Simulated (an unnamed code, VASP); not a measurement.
# Cross-check of Rb2Te between VASP and the unnamed code, part 3 of 3

Wanted: the spread between two codes on one cell, functional and k mesh.  The cell comes out of the VASP series on this material, whose earlier steps may have relaxed, scaled or displaced it; both programs get it as it stands.

VASP 6.6.1 and the unnamed code.

So far: The structure; the unnamed code: zone-centre phonons, LDA; VASP: zone-centre phonons, LDA.

## 3. VASP: zone-centre phonons, LDA (continued)

Level of this step: LDA; plane waves and PAW (Rb_sv, Te) (VASP).

Numbers of over 12 decimals in the logs are rounded to 6 here.

OUTCAR, selected parts (step 3):

```text
ion  position               nearest neighbor table
   1  0.250  0.250  0.250-   3 3.71   3 3.71   3 3.71   3 3.71   2 4.28   2 4.28   2 4.28   2 4.28
                             2 4.28   2 4.28
   2  0.750  0.750  0.750-   3 3.71   3 3.71   3 3.71   3 3.71   1 4.28   1 4.28   1 4.28   1 4.28
                             1 4.28   1 4.28
   3  0.000  0.000  0.000-   1 3.71   2 3.71   2 3.71   2 3.71   2 3.71   1 3.71   1 3.71   1 3.71

  LATTYP: Found a face centered cubic cell.
 ALAT       =     8.5622080000

 Subroutine GETGRP returns: Found 48 space group operations
 (whereof 48 operations were pure point group operations)

The static configuration has the point symmetry O_h .

 Found     29 irreducible k-points:

   k-points           NKPTS =     29   k-points in BZ     NKDIM =     29   number of bands    NBANDS=     18

   dimension x,y,z NGX =    40 NGY =   40 NGZ =   40
   dimension x,y,z NGXF=    80 NGYF=   80 NGZF=   80

   ENCUT  =  400.0 eV  29.40 Ry    5.42 a.u.   9.87  9.87  9.87*2*pi/ulx,y,z

   NELECT =      24.0000    total number of electrons

 k-points in reciprocal lattice and weights: Automatic mesh
   0.00000000  0.00000000  0.00000000       0.002
   0.12500000  0.00000000  0.00000000       0.016
   0.25000000  0.00000000  0.00000000       0.016
   0.37500000  0.00000000  0.00000000       0.016
   0.50000000  0.00000000  0.00000000       0.008
   0.12500000  0.12500000  0.00000000       0.012
   0.25000000  0.12500000  0.00000000       0.047
   0.37500000  0.12500000  0.00000000       0.047
   0.50000000  0.12500000  0.00000000       0.047
[...]
-0.37500000  0.50000000  0.12500000       0.023
  -0.25000000  0.50000000  0.25000000       0.012

 average (electrostatic) potential at core
       1 -37.8778       2 -37.8778       3 -93.0420

  Total       -1.2088425     -1.2088425     -1.2088425      0.0000000      0.0000000     -0.0000000
  in kB      -12.3419274    -12.3419274    -12.3419274      0.0000000      0.0000000     -0.0000000
  external PRESSURE =     -12.3419274 kB  Pullay stress =       0.0000000 kB

  energy-cutoff  :      400.00
  volume of cell :      156.93
      direct lattice vectors                 reciprocal lattice vectors
     0.000000000  4.281104000  4.281104000    -0.116792304  0.116792304  0.116792304
     4.281104000  0.000000000  4.281104000     0.116792304 -0.116792304  0.116792304
     4.281104000  4.281104000  0.000000000     0.116792304  0.116792304 -0.116792304

 POSITION                                       TOTAL-FORCE (eV/Angst)
 -----------------------------------------------------------------------------------
      2.14055      2.14055      2.14055        -0.000000      0.000000     -0.000000
      6.42166      6.42166      6.42166         0.000000     -0.000000      0.000000
      0.00000      0.00000      0.00000        -0.000000      0.000000      0.000000
 -----------------------------------------------------------------------------------
    total drift:                                0.000000     -0.000000      0.000000

 MACROSCOPIC STATIC DIELECTRIC TENSOR (including local field effects in DFT)
 ------------------------------------------------------
           3.571641    -0.000000     0.000000
          -0.000000     3.571641     0.000000
           0.000000     0.000000     3.571641
 ------------------------------------------------------

 PIEZOELECTRIC TENSOR (including local field effects)  for field in x, y, z        (C/m^2)
          XX          YY          ZZ          XY          YZ          ZX
  --------------------------------------------------------------------------------
  x     0.00000     0.00000     0.00000     0.00000     0.00000     0.00000
  y     0.00000     0.00000     0.00000     0.00000     0.00000     0.00000
  z     0.00000     0.00000     0.00000     0.00000     0.00000     0.00000

 BORN EFFECTIVE CHARGES (including local field effects) (in |e|, cummulative output)
 ---------------------------------------------------------------------------------
 ion    1
    1     0.97796     0.00000     0.00000
    2     0.00000     0.97796     0.00000
    3     0.00000     0.00000     0.97796
 ion    2
    1     0.97796     0.00000     0.00000
    2     0.00000     0.97796     0.00000
    3     0.00000     0.00000     0.97796
 ion    3
    1    -1.95591     0.00000     0.00000
    2     0.00000    -1.95591     0.00000
    3     0.00000     0.00000    -1.95591

 Eigenvectors and eigenvalues of the dynamical matrix
 ----------------------------------------------------

   1 f  =    2.191222 THz    13.767854 2PiTHz   73.091301 cm-1     9.062162 meV
             X         Y         Z           dx          dy          dz
      2.140552  2.140552  2.140552     0.396794    0.237875    0.011843
      6.421656  6.421656  6.421656     0.396794    0.237875    0.011843
      0.000000  0.000000  0.000000    -0.648267   -0.388631   -0.019348

   2 f  =    2.191222 THz    13.767854 2PiTHz   73.091301 cm-1     9.062162 meV
             X         Y         Z           dx          dy          dz
      2.140552  2.140552  2.140552     0.117616   -0.175698   -0.411664
      6.421656  6.421656  6.421656     0.117616   -0.175698   -0.411664
      0.000000  0.000000  0.000000    -0.192156    0.287048    0.672561

   3 f  =    2.191222 THz    13.767854 2PiTHz   73.091301 cm-1     9.062162 meV
             X         Y         Z           dx          dy          dz
      2.140552  2.140552  2.140552     0.207102   -0.355972    0.211100
      6.421656  6.421656  6.421656     0.207102   -0.355972    0.211100
      0.000000  0.000000  0.000000    -0.338355    0.581574   -0.344886

   4 f  =    1.958326 THz    12.304526 2PiTHz   65.322726 cm-1     8.098982 meV
             X         Y         Z           dx          dy          dz
      2.140552  2.140552  2.140552     0.341000    0.609724   -0.109341
      6.421656  6.421656  6.421656    -0.341000   -0.609724    0.109341
      0.000000  0.000000  0.000000     0.000000   -0.000000   -0.000000

   5 f  =    1.958326 THz    12.304526 2PiTHz   65.322726 cm-1     8.098982 meV
             X         Y         Z           dx          dy          dz
      2.140552  2.140552  2.140552     0.593229   -0.285508    0.258000
      6.421656  6.421656  6.421656    -0.593229    0.285508   -0.258000
      0.000000  0.000000  0.000000     0.000000   -0.000000   -0.000000

   6 f  =    1.958326 THz    12.304526 2PiTHz   65.322726 cm-1     8.098982 meV
             X         Y         Z           dx          dy          dz
      2.140552  2.140552  2.140552    -0.178320    0.216151    0.649215
      6.421656  6.421656  6.421656     0.178320   -0.216151   -0.649215
      0.000000  0.000000  0.000000    -0.000000   -0.000000   -0.000000

   7 f/i=    0.002042 THz     0.012828 2PiTHz    0.068102 cm-1     0.008444 meV
             X         Y         Z           dx          dy          dz
      2.140552  2.140552  2.140552     0.521618    0.116996   -0.007501
      6.421656  6.421656  6.421656     0.521618    0.116996   -0.007501
      0.000000  0.000000  0.000000     0.638548    0.143222   -0.009183

   8 f/i=    0.002042 THz     0.012828 2PiTHz    0.068102 cm-1     0.008444 meV
             X         Y         Z           dx          dy          dz
      2.140552  2.140552  2.140552     0.071770   -0.291623    0.442306
      6.421656  6.421656  6.421656     0.071770   -0.291623    0.442306
      0.000000  0.000000  0.000000     0.087859   -0.356996    0.541457

   9 f/i=    0.002042 THz     0.012828 2PiTHz    0.068102 cm-1     0.008444 meV
             X         Y         Z           dx          dy          dz
      2.140552  2.140552  2.140552    -0.092700    0.432548    0.300231
      6.421656  6.421656  6.421656    -0.092700    0.432548    0.300231
      0.000000  0.000000  0.000000    -0.113481    0.529512    0.367533

 MACROSCOPIC STATIC DIELECTRIC TENSOR IONIC CONTRIBUTION
 ------------------------------------------------------
           3.074419     0.000000    -0.000000
           0.000000     3.074419    -0.000000
          -0.000000    -0.000000     3.074419
 ------------------------------------------------------

 ELASTIC MODULI CONTR FROM IONIC RELAXATION (kBar)
 Direction    XX          YY          ZZ          XY          YZ          ZX
 --------------------------------------------------------------------------------
 XX           0.0000      0.0000      0.0000      0.0000      0.0000      0.0000
 YY           0.0000      0.0000      0.0000      0.0000      0.0000      0.0000
 ZZ           0.0000      0.0000      0.0000      0.0000      0.0000      0.0000
 XY           0.0000      0.0000      0.0000    -11.1271      0.0000      0.0000
 YZ           0.0000      0.0000      0.0000      0.0000    -11.1271     -0.0000
 ZX           0.0000      0.0000      0.0000      0.0000     -0.0000    -11.1271
 --------------------------------------------------------------------------------

 PIEZOELECTRIC TENSOR IONIC CONTR  for field in x, y, z        (C/m^2)
          XX          YY          ZZ          XY          YZ          ZX
  --------------------------------------------------------------------------------
  x     0.00000     0.00000     0.00000     0.00000     0.00000     0.00000
  y     0.00000     0.00000     0.00000     0.00000    -0.00000    -0.00000
  z     0.00000     0.00000     0.00000     0.00000     0.00000    -0.00000
```

Energies printed during the response cycles are not total energies of the cell. The dielectric response converges more slowly with the mesh than energies do, so tensor and charges may still move on a finer one.

## 4. Comparison

Known differences besides the PAW data sets themselves: the two LDA forms differ slightly; the data sets hold 34 valence electrons in the unnamed code (default PAW (the set named soft_2) files) and 24 in VASP; the cutoff is 420 eV in the unnamed code and 400 eV in VASP; the unnamed code makes its cores anew for this functional, VASP keeps those of its LDA data sets. Total energies have different zeros and are not compared.

Compared:

```
                                     quantity  unnamed  VASP  difference
                                        ε∞ xx    3.58   3.57     +0.16 %
                                        ε∞ yy    3.58   3.57     +0.16 %
                                        ε∞ zz    3.58   3.57     +0.16 %
Born charge of Rb1 (mean of the diagonal) (e)    0.98   0.98        0.00
Born charge of Te3 (mean of the diagonal) (e)   -1.96  -1.96        0.00
                           mode 4 to 6 (cm⁻¹)    65.0   65.3     -0.45 %
                           mode 7 to 9 (cm⁻¹)    72.6   73.1     -0.73 %
```

## 5. Results

| Property | Result |
| --- | --- |
| difference in mode 7 to 9 (zone-centre phonons, LDA) | -0.73 % |

What this shows: The difference in mode 7 to 9 is -0.73 % (zone-centre phonons, LDA), within the 3 % picked in this series as the mark of a large difference. Differences of this kind measure data sets and numerical settings, not the functional's error against experiment.

Wall times of the underlying runs (LDA, Rb2Te, 3 atoms, k-mesh 8×8×8), on shared hosts:

| program | run | cutoff | hardware | wall time |
| --- | --- | --- | --- | --- |
| VASP | DFPT phonons and dielectric response | 400 eV | 4 MPI ranks of Intel Xeon 6975P-C (Granite Rapids) | not given |
| unnamed code | DFPT phonons | 420 eV | 4 threads of Arm Neoverse V1 | 66 s |

[Lines on the potential files, build, host, timing and source positions are cut from VASP's logs without a mark.]

[Logs are printed without paths, hosts, clocks, repeated set-up lines and the standing remarks that a program may print on its own settings, such as how far it seeks lower states.]

[Hosts, paths, dates, database ids (printed as entryN), source tags and the programs' standing remarks are cut or masked in the printed files.]
